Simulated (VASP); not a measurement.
# Gap of NiWO4, level by level, part 3 of 7

Wanted: bands and gap of NiWO4 from one functional after another. The start is a cell from a database of measured crystal structures.

VASP 6.6.1, plane waves and PAW; the level of theory is named at each step.

Still holding for the runs below: The magnetic state follows from one typed start and may not be the lowest. Experiment finds antiferromagnetic order in this phase (below 62 K, arxiv:1705.11137), so this ferromagnetic run describes another state. Spin-orbit coupling is off here; with elements this heavy it splits and shifts levels by tenths of an eV or more.

So far, least gap on mesh and path (eV): step 2 (bands, level LDA, k 3×3×3) 0.0978; step 3 (bands, level PBEsol, k 3×3×3) 0.304.

## 4. Bands with r2SCAN, k 3×3×3

This step: r2SCAN, spin-polarised from a ferromagnetic start; plane waves and PAW (Ni, W, O) (VASP 6.6.1).

r2SCAN adds the kinetic-energy density, costs more than a GGA and is run with LASPH.

Input file INCAR:

```
SYSTEM = NiWO4
PREC = Accurate
ENCUT = 520
EDIFF = 1E-06
NELM = 100
ISMEAR = 0
SIGMA = 0.02
LREAL = .FALSE.
ALGO = Normal
METAGGA = R2SCAN
LASPH = .TRUE.
NBANDS = 76
ISPIN = 2
MAGMOM = 1 1 0 0 0 0 0 0 0 0 0 0
LMAXMIX = 4
LORBIT = 11
LWAVE = .FALSE.
LCHARG = .FALSE.
KPAR = 2
NCORE = 4
```

Input file POSCAR:

```
NiWO4
1.0
    4.5992000000      0.0000000000      0.0000000000
    0.0000000000      5.6606000000      0.0000000000
   -0.0025691944      0.0000000000      4.9067993274
Ni W O
2 2 8
Direct
    0.5000000000      0.6616000000      0.2500000000
    0.5000000000      0.3384000000      0.7500000000
    0.0000000000      0.1786000000      0.2500000000
    0.0000000000      0.8214000000      0.7500000000
    0.2241000000      0.1105000000      0.9204000000
    0.7759000000      0.1105000000      0.5796000000
    0.7759000000      0.8895000000      0.0796000000
    0.2241000000      0.8895000000      0.4204000000
    0.2644000000      0.3772000000      0.3953000000
    0.7356000000      0.3772000000      0.1047000000
    0.7356000000      0.6228000000      0.6047000000
    0.2644000000      0.6228000000      0.8953000000
```

Input file KPOINTS:

```
Automatic mesh
0
Gamma
3 3 3
0 0 0
```

Input file KPOINTS_OPT:

```
Line mode
12
Line-mode
Reciprocal
  0.00000000   0.00000000   0.00000000 GAMMA
  0.00000000   0.00000000   0.50000000 Y

  0.00000000   0.00000000   0.50000000 Y
 -0.49975475   0.00000000   0.50027917 H

 -0.49975475   0.00000000   0.50027917 H
 -0.50000000   0.00000000   0.50000000 C

 -0.50000000   0.00000000   0.50000000 C
 -0.50000000   0.50000000   0.50000000 E

 -0.50000000   0.50000000   0.50000000 E
 -0.50024525   0.50000000   0.49972083 M1

 -0.50024525   0.50000000   0.49972083 M1
 -0.50000000   0.50000000   0.00000000 A

 -0.50000000   0.50000000   0.00000000 A
 -0.50000000   0.00000000   0.00000000 X

 -0.50000000   0.00000000   0.00000000 X
 -0.50024525   0.00000000   0.49972083 H1

 -0.49975475   0.50000000   0.50027917 M
  0.00000000   0.50000000   0.50000000 D

  0.00000000   0.50000000   0.50000000 D
  0.00000000   0.50000000   0.00000000 Z

  0.00000000   0.00000000   0.50000000 Y
  0.00000000   0.50000000   0.50000000 D
```

Potentials, in the order of the species: Ni, W and O (PBE family, release 64).

Launch:

```bash
mpirun -np 8 vasp_std
```

The log of the run:

```text
[banner, memory and clock lines left out]
running    8 mpi-ranks, on    1 nodes
[...]
[... a notice as in an earlier step ...]

 LDA part: xc-table for (None), standard interpolation
 POSCAR, INCAR and KPOINTS ok, starting setup
[...]
entering main loop
       N       E                     dE             d eps       ncg     rms          rms(c)
DAV:   1     0.715680625019E+03    0.71568E+03   -0.35398E+04  3040   0.118E+03
DAV:   2    -0.121279176317E+03   -0.83696E+03   -0.73836E+03  3192   0.353E+02
DAV:   3    -0.233818304926E+03   -0.11254E+03   -0.10383E+03  3372   0.132E+02
DAV:   4    -0.237939048836E+03   -0.41207E+01   -0.40752E+01  3504   0.277E+01
[...]
DAV:  15    -0.197844133628E+03   -0.28972E-05   -0.34634E-05  3844   0.300E-02    0.139E-02
DAV:  16    -0.197844131821E+03    0.18067E-05   -0.20649E-06  2632   0.149E-02    0.980E-03
DAV:  17    -0.197844131092E+03    0.72873E-06   -0.12809E-06  1732   0.635E-03
   1 F= -.19784413E+03 E0= -.19784413E+03  d E =-.274966E-43  mag=     4.0000
 Start KPOINTS_OPT (optional k-point list driver)
k-point batch [1-10\132]
       N       E                     dE             ncg
DAV:   1     0.685574737932E+04    0.10668E+04     3040
DAV:   2    -0.105153383707E+04   -0.79073E+04     3104
DAV:   3    -0.213167898278E+04   -0.10801E+04     3380
DAV:   4    -0.217134840776E+04   -0.39669E+02     3500
DAV:   5    -0.217178314839E+04   -0.43474E+00     3856
DAV:   6    -0.217179280073E+04   -0.96523E-02     3668
DAV:   7    -0.217179328173E+04   -0.48100E-03     4272
DAV:   8    -0.217179328364E+04   -0.19066E-05     3040
DAV:   9    -0.217179328371E+04   -0.73589E-07     2216
[...]
k-point batch [131-132\132]
       N       E                     dE             ncg
DAV:   1     0.151037884327E+05   -0.26987E+04      608
DAV:   2     0.135349177215E+05   -0.15689E+04      624
DAV:   3     0.133230797106E+05   -0.21184E+03      680
DAV:   4     0.133151517558E+05   -0.79280E+01      704
DAV:   5     0.133150655964E+05   -0.86159E-01      784
DAV:   6     0.133150636612E+05   -0.19352E-02      776
DAV:   7     0.133150635860E+05   -0.75178E-04      856
DAV:   8     0.133150635857E+05   -0.32845E-06      640
```

The job ended after 4 min (8 MPI ranks of Intel Xeon 6975P-C (Granite Rapids), shared host; peak memory 2.1 GiB).

OUTCAR, selected parts (step 4):

```text
  Total       -2.7563141     -1.1429097     -3.1642334      0.0000000      0.0000000      2.4306390
  in kB      -34.5697497    -14.3343972    -39.6858811      0.0000000      0.0000000     30.4851257
  external PRESSURE =     -29.5300093 kB  Pullay stress =       0.0000000 kB

 POSITION                                       TOTAL-FORCE (eV/Angst)
 -----------------------------------------------------------------------------------
      2.29896      3.74505      1.22670        -0.000000     -0.313171     -0.000000
      2.29767      1.91555      3.68010        -0.000000      0.313171     -0.000000
     -0.00064      1.01098      1.22670        -0.000000     -0.396038     -0.000000
     -0.00193      4.64962      3.68010        -0.000000      0.396038     -0.000000
      1.02832      0.62550      4.51622        -0.752753     -0.100881      0.843169
      3.56703      0.62550      2.84398         0.752753     -0.100881     -0.843169
      3.56831      5.03510      0.39058         0.752753      0.100881     -0.843169
      1.02960      5.03510      2.06282        -0.752753      0.100881      0.843169
      1.21501      2.13518      1.93966        -0.259363     -0.035376      0.209424
      3.38290      2.13518      0.51374         0.259363     -0.035376     -0.209424
      3.38162      3.52542      2.96714         0.259363      0.035376     -0.209424
      1.21373      3.52542      4.39306        -0.259363      0.035376      0.209424
 -----------------------------------------------------------------------------------
    total drift:                                0.000000      0.000000     -0.000000

  FREE ENERGIE OF THE ION-ELECTRON SYSTEM (eV)
  ---------------------------------------------------
  free  energy   TOTEN  =      -197.8441310924 eV

  energy  without entropy=     -197.8441310924  energy(sigma->0) =     -197.84413109

 magnetization (x)
# of ion       s       p       d       tot
------------------------------------------
    1        0.005   0.005   1.651   1.661
    2        0.005   0.005   1.651   1.661
    3        0.004   0.006   0.077   0.086
    4        0.004   0.006   0.077   0.086
    5        0.006   0.041   0.000   0.047
    6        0.006   0.041   0.000   0.047
    7        0.006   0.041   0.000   0.047
    8        0.006   0.041   0.000   0.047
    9        0.010   0.057   0.000   0.067
   10        0.010   0.057   0.000   0.067
   11        0.010   0.057   0.000   0.067
   12        0.010   0.057   0.000   0.067
--------------------------------------------------
tot          0.081   0.415   3.455   3.951

[... 2 parts as in an earlier step ...]

[... 1 further part left out ...]
[key lines of the parts left out:]
E-fermi :   3.8173
```

At this level the cell is under a tension of 3.0 GPa, so at these settings it is away from equilibrium.

Spin up. The electronic bands at the labelled points (eV, zero at the valence-band top; v1 is the highest filled band, c1 the lowest empty one):

| point | v4 | v3 | v2 | v1 | c1 | c2 | c3 | c4 |
| --- | --- | --- | --- | --- | --- | --- | --- | --- |
| Γ | -1.11 | -1.07 | -0.90 | -0.24 | 2.74 | 2.85 | 3.07 | 3.14 |
| 0.45 of the way | -1.08 | -0.87 | -0.68 | -0.20 | 2.71 | 2.89 | 3.02 | 3.05 |
| Y | -0.86 | -0.86 | -0.28 | -0.28 | 2.73 | 2.73 | 3.02 | 3.02 |
| 0.45 of the way | -0.92 | -0.89 | -0.54 | -0.20 | 2.62 | 2.86 | 2.97 | 3.22 |
| H | -0.56 | -0.56 | -0.48 | -0.48 | 2.85 | 2.85 | 3.08 | 3.08 |
| 0.45 of the way | -0.56 | -0.56 | -0.48 | -0.48 | 2.85 | 2.85 | 3.08 | 3.08 |
| C | -0.56 | -0.56 | -0.48 | -0.48 | 2.85 | 2.85 | 3.08 | 3.08 |
| 0.45 of the way | -0.77 | -0.77 | -0.50 | -0.50 | 2.82 | 2.82 | 3.17 | 3.17 |
| E | -1.09 | -1.09 | -0.61 | -0.61 | 2.77 | 2.77 | 3.29 | 3.29 |
| 0.47 of the way | -1.09 | -1.09 | -0.61 | -0.61 | 2.77 | 2.77 | 3.29 | 3.29 |
| M1 | -1.09 | -1.09 | -0.61 | -0.61 | 2.77 | 2.77 | 3.29 | 3.29 |
| 0.45 of the way | -1.17 | -0.72 | -0.63 | -0.62 | 2.53 | 3.08 | 3.21 | 3.28 |
| A | -0.95 | -0.93 | -0.91 | -0.55 | 2.76 | 2.78 | 3.09 | 3.43 |
| 0.55 of the way | -0.92 | -0.72 | -0.64 | -0.59 | 2.76 | 2.76 | 3.01 | 3.31 |
| X | -0.92 | -0.72 | -0.59 | -0.24 | 2.75 | 2.76 | 2.94 | 3.25 |
| 0.45 of the way | -0.75 | -0.72 | -0.58 | -0.25 | 2.67 | 2.94 | 2.99 | 3.16 |
| H1 | -0.56 | -0.56 | -0.48 | -0.48 | 2.85 | 2.85 | 3.08 | 3.08 |
| jump to M | -1.09 | -1.09 | -0.61 | -0.61 | 2.77 | 2.77 | 3.29 | 3.29 |
| 0.55 of the way | -0.98 | -0.71 | -0.36 | -0.28 | 2.63 | 2.74 | 3.13 | 3.23 |
| D | -0.56 | -0.56 | -0.48 | -0.48 | 2.68 | 2.68 | 3.18 | 3.18 |
| 0.45 of the way | -0.83 | -0.66 | -0.50 | -0.28 | 2.50 | 3.04 | 3.06 | 3.20 |
| Z | -1.00 | -0.73 | -0.71 | -0.09 | 2.33 | 3.05 | 3.20 | 3.32 |
| jump to Y | -0.86 | -0.86 | -0.28 | -0.28 | 2.73 | 2.73 | 3.02 | 3.02 |
| 0.45 of the way | -0.99 | -0.99 | -0.25 | -0.25 | 2.71 | 2.71 | 3.10 | 3.10 |
| D | -0.56 | -0.56 | -0.48 | -0.48 | 2.68 | 2.68 | 3.18 | 3.18 |

Of the projections kept (Ni, W, O), the largest for each band there; the rest of the weight can lie on other orbitals:

| point | v4 | v3 | v2 | v1 | c1 | c2 | c3 | c4 |
| --- | --- | --- | --- | --- | --- | --- | --- | --- |
| Γ | Ni 0.61 | O 0.77 | O 0.71 | Ni 0.48 | W 0.74 | W 0.73 | W 0.66 | W 0.69 |
| Y | O 0.50 | O 0.50 | O 0.51 | O 0.51 | W 0.66 | W 0.66 | W 0.70 | W 0.70 |
| H | O 0.55 | O 0.55 | Ni 0.48 | Ni 0.48 | W 0.70 | W 0.70 | W 0.68 | W 0.68 |
| C | O 0.55 | O 0.55 | Ni 0.48 | Ni 0.48 | W 0.70 | W 0.70 | W 0.68 | W 0.68 |
| E | Ni 0.54 | Ni 0.54 | O 0.52 | O 0.52 | W 0.78 | W 0.78 | W 0.62 | W 0.62 |
| M1 | Ni 0.54 | Ni 0.53 | O 0.52 | O 0.52 | W 0.78 | W 0.78 | W 0.62 | W 0.62 |

The gap is 1.47 eV, indirect. Against LDA that is +1.37 eV; this run took 2.4 times the core time.

## 5. Bands with TB-mBJ, k 3×3×3

This step: TB-mBJ, spin-polarised from a ferromagnetic start; plane waves and PAW (Ni, W, O) (VASP 6.6.1).

TB-mBJ is a local potential fitted to gaps: it costs far less than a hybrid but gives no energy.

INCAR, as its differences from that of step 4:

```diff
@@ -4,3 +4,3 @@
 EDIFF = 1E-06
-NELM = 100
+NELM = 150
 ISMEAR = 0
@@ -9,3 +9,3 @@
 ALGO = Normal
-METAGGA = R2SCAN
+METAGGA = MBJ
 LASPH = .TRUE.
```

POSCAR is that of step 4.

KPOINTS is that of step 4.

KPOINTS_OPT is that of step 4.

Launch:

```bash
mpirun -np 8 vasp_std
```

The log of the run:

```text
[... set-up lines as in an earlier step ...]
 entering main loop
       N       E                     dE             d eps       ncg     rms          rms(c)
DAV:   1     0.276685978239E+04    0.27669E+04   -0.34126E+04  3040   0.113E+03
DAV:   2     0.193660658565E+04   -0.83025E+03   -0.73142E+03  3184   0.342E+02
DAV:   3     0.182962509577E+04   -0.10698E+03   -0.98714E+02  3368   0.128E+02
DAV:   4     0.182549133721E+04   -0.41338E+01   -0.40295E+01  3536   0.271E+01
[...]
DAV:  96     0.187905994610E+04   -0.22282E-04   -0.18909E-09  1520   0.332E-04    0.338E-04
DAV:  97     0.187905995644E+04    0.10340E-04   -0.12830E-09  1520   0.341E-04    0.687E-04
DAV:  98     0.187905995598E+04   -0.46555E-06   -0.16679E-10  1520   0.126E-04
   1 F= 0.18790600E+04 E0= 0.18790600E+04  d E =-.187105E-37  mag=     4.0000
 Start KPOINTS_OPT (optional k-point list driver)
k-point batch [1-10\132]
       N       E                     dE             ncg
DAV:   1     0.812499133487E+04    0.23361E+04     3040
DAV:   2     0.106241163380E+03   -0.80188E+04     3104
DAV:   3    -0.937321457201E+03   -0.10436E+04     3448
DAV:   4    -0.973689958900E+03   -0.36369E+02     3520
DAV:   5    -0.974409987861E+03   -0.72003E+00     5016
DAV:   6    -0.974417323380E+03   -0.73355E-02     3792
DAV:   7    -0.974417595152E+03   -0.27177E-03     4244
DAV:   8    -0.974417603026E+03   -0.78738E-05     3332
DAV:   9    -0.974417603249E+03   -0.22323E-06     2648
[...]
k-point batch [131-132\132]
       N       E                     dE             ncg
DAV:   1     0.153581467161E+05   -0.24443E+04      608
DAV:   2     0.137687710263E+05   -0.15894E+04      608
DAV:   3     0.135607453687E+05   -0.20803E+03      696
DAV:   4     0.135532551711E+05   -0.74902E+01      688
DAV:   5     0.135531167488E+05   -0.13842E+00      984
DAV:   6     0.135531151713E+05   -0.15775E-02      804
DAV:   7     0.135531151345E+05   -0.36834E-04      856
DAV:   8     0.135531151337E+05   -0.79613E-06      712
```

Run time: 3.1 min. Hardware: 8 MPI ranks; peak memory 2.1 GiB.

From OUTCAR (step 5):

```text
  Total     -161.7194466   -157.4591083   -158.4414655      0.0000000      0.0000000     -0.8313302
  in kB    -2028.2886904  -1974.8554382  -1987.1761837      0.0000000      0.0000000    -10.4265606
  external PRESSURE =   -1996.7734374 kB  Pullay stress =       0.0000000 kB

 POSITION                                       TOTAL-FORCE (eV/Angst)
 -----------------------------------------------------------------------------------
      2.29896      3.74505      1.22670        -0.000000      0.417620      0.000000
      2.29767      1.91555      3.68010        -0.000000     -0.417620      0.000000
     -0.00064      1.01098      1.22670        -0.000000      3.494873      0.000000
     -0.00193      4.64962      3.68010        -0.000000     -3.494873      0.000000
      1.02832      0.62550      4.51622        -0.487820     -0.704660      0.591904
      3.56703      0.62550      2.84398         0.487820     -0.704660     -0.591904
      3.56831      5.03510      0.39058         0.487820      0.704660     -0.591904
      1.02960      5.03510      2.06282        -0.487820      0.704660      0.591904
      1.21501      2.13518      1.93966        -0.363955      0.447868      0.358647
      3.38290      2.13518      0.51374         0.363955      0.447868     -0.358647
      3.38162      3.52542      2.96714         0.363955     -0.447868     -0.358647
      1.21373      3.52542      4.39306        -0.363955     -0.447868      0.358647
 -----------------------------------------------------------------------------------
    total drift:                                0.000000      0.000000     -0.000000

  FREE ENERGIE OF THE ION-ELECTRON SYSTEM (eV)
  ---------------------------------------------------
  free  energy   TOTEN  =      1879.0599559751 eV

  energy  without entropy=     1879.0599559751  energy(sigma->0) =     1879.05995598

 magnetization (x)
# of ion       s       p       d       tot
------------------------------------------
    1        0.007   0.003   1.783   1.794
    2        0.007   0.003   1.783   1.794
    3        0.004   0.006   0.080   0.090
    4        0.004   0.006   0.080   0.090
    5        0.004   0.021   0.000   0.025
    6        0.004   0.021   0.000   0.025
    7        0.004   0.021   0.000   0.025
    8        0.004   0.021   0.000   0.025
    9        0.006   0.024   0.000   0.030
   10        0.006   0.024   0.000   0.030
   11        0.006   0.024   0.000   0.030
   12        0.006   0.024   0.000   0.030
--------------------------------------------------
tot          0.066   0.196   3.727   3.989

[... 2 parts as in an earlier step ...]

[... 1 further part left out ...]
[key lines of the parts left out:]
E-fermi :   5.2072
```

This functional is a potential without an energy, so its energies, forces and stress mean nothing and are not read. The valence top and the conduction bottom belong to opposite spins.

Spin up. The electronic bands at the labelled points (eV, zero at the valence-band top; v1 is the highest filled band, c1 the lowest empty one):

| point | v4 | v3 | v2 | v1 | c1 | c2 | c3 | c4 |
| --- | --- | --- | --- | --- | --- | --- | --- | --- |
| Γ | -0.91 | -0.85 | -0.74 | -0.13 | 3.36 | 3.43 | 3.59 | 3.75 |
| 0.45 of the way | -0.87 | -0.72 | -0.55 | -0.08 | 3.35 | 3.49 | 3.56 | 3.68 |
| Y | -0.70 | -0.70 | -0.16 | -0.16 | 3.37 | 3.37 | 3.60 | 3.60 |
| 0.45 of the way | -0.76 | -0.71 | -0.40 | -0.08 | 3.31 | 3.49 | 3.57 | 3.77 |
| H | -0.41 | -0.41 | -0.35 | -0.35 | 3.52 | 3.52 | 3.66 | 3.67 |
| 0.45 of the way | -0.41 | -0.41 | -0.35 | -0.35 | 3.52 | 3.52 | 3.66 | 3.67 |
| C | -0.41 | -0.41 | -0.35 | -0.35 | 3.52 | 3.52 | 3.66 | 3.66 |
| 0.45 of the way | -0.62 | -0.62 | -0.35 | -0.35 | 3.48 | 3.48 | 3.75 | 3.75 |
| E | -0.83 | -0.83 | -0.45 | -0.45 | 3.44 | 3.44 | 3.85 | 3.85 |
| 0.47 of the way | -0.83 | -0.83 | -0.45 | -0.45 | 3.44 | 3.44 | 3.85 | 3.85 |
| M1 | -0.83 | -0.82 | -0.45 | -0.45 | 3.44 | 3.44 | 3.85 | 3.85 |
| 0.45 of the way | -0.94 | -0.55 | -0.48 | -0.44 | 3.22 | 3.73 | 3.73 | 3.83 |
| A | -0.77 | -0.76 | -0.76 | -0.42 | 3.35 | 3.38 | 3.67 | 4.01 |
| 0.55 of the way | -0.76 | -0.55 | -0.52 | -0.43 | 3.35 | 3.36 | 3.58 | 3.92 |
| X | -0.73 | -0.62 | -0.43 | -0.12 | 3.35 | 3.35 | 3.53 | 3.86 |
| 0.45 of the way | -0.58 | -0.58 | -0.42 | -0.14 | 3.30 | 3.52 | 3.67 | 3.71 |
| H1 | -0.41 | -0.41 | -0.35 | -0.35 | 3.52 | 3.52 | 3.66 | 3.67 |
| jump to M | -0.83 | -0.82 | -0.45 | -0.45 | 3.44 | 3.44 | 3.85 | 3.85 |
| 0.55 of the way | -0.74 | -0.58 | -0.28 | -0.16 | 3.32 | 3.41 | 3.72 | 3.81 |
| D | -0.42 | -0.42 | -0.35 | -0.35 | 3.36 | 3.36 | 3.73 | 3.73 |
| 0.45 of the way | -0.65 | -0.52 | -0.35 | -0.17 | 3.16 | 3.64 | 3.64 | 3.79 |
| Z | -0.76 | -0.56 | -0.55 | 0.00 | 3.00 | 3.64 | 3.73 | 3.97 |
| jump to Y | -0.70 | -0.70 | -0.16 | -0.16 | 3.37 | 3.37 | 3.60 | 3.60 |
| 0.45 of the way | -0.78 | -0.78 | -0.14 | -0.14 | 3.37 | 3.37 | 3.67 | 3.67 |
| D | -0.42 | -0.42 | -0.35 | -0.35 | 3.36 | 3.36 | 3.73 | 3.73 |

Of the projections kept (Ni, W, O), the largest for each band there; the rest of the weight can lie on other orbitals:

| point | v4 | v3 | v2 | v1 | c1 | c2 | c3 | c4 |
| --- | --- | --- | --- | --- | --- | --- | --- | --- |
| Γ | Ni 0.72 | Ni 0.69 | O 0.57 | Ni 0.50 | W 0.78 | W 0.76 | W 0.70 | W 0.71 |
| Y | Ni 0.57 | Ni 0.57 | Ni 0.48 | Ni 0.48 | W 0.69 | W 0.69 | W 0.74 | W 0.74 |
| H | O 0.49 | O 0.49 | Ni 0.52 | Ni 0.52 | W 0.72 | W 0.72 | W 0.72 | W 0.72 |
| C | O 0.49 | O 0.49 | Ni 0.52 | Ni 0.52 | W 0.72 | W 0.72 | W 0.72 | W 0.72 |
| E | Ni 0.58 | Ni 0.58 | Ni 0.50 | Ni 0.50 | W 0.80 | W 0.80 | W 0.66 | W 0.66 |
| M1 | Ni 0.58 | Ni 0.58 | Ni 0.50 | Ni 0.50 | W 0.80 | W 0.80 | W 0.66 | W 0.66 |

The gap is 2.84 eV, between states of opposite spin. Against LDA that is +2.74 eV; this run took 1.8 times the core time.

(Part 3 of 7 ends here.)

[Lines on the potential files, build, host, timing and source positions are cut from VASP's logs without a mark.]

[Logs are printed without paths, hosts, clocks, repeated set-up lines and the standing remarks that a program may print on its own settings, such as how far it seeks lower states.]

[Hosts, paths, dates, database ids (printed as entryN), source tags and the programs' standing remarks are cut or masked in the printed files.]

[A measured line is paired with the nearest computed mode of its activity, which favours agreement.]

[In band tables of VASP the shares of atoms and orbitals are scaled to a sum of 1 inside the atoms' spheres.]
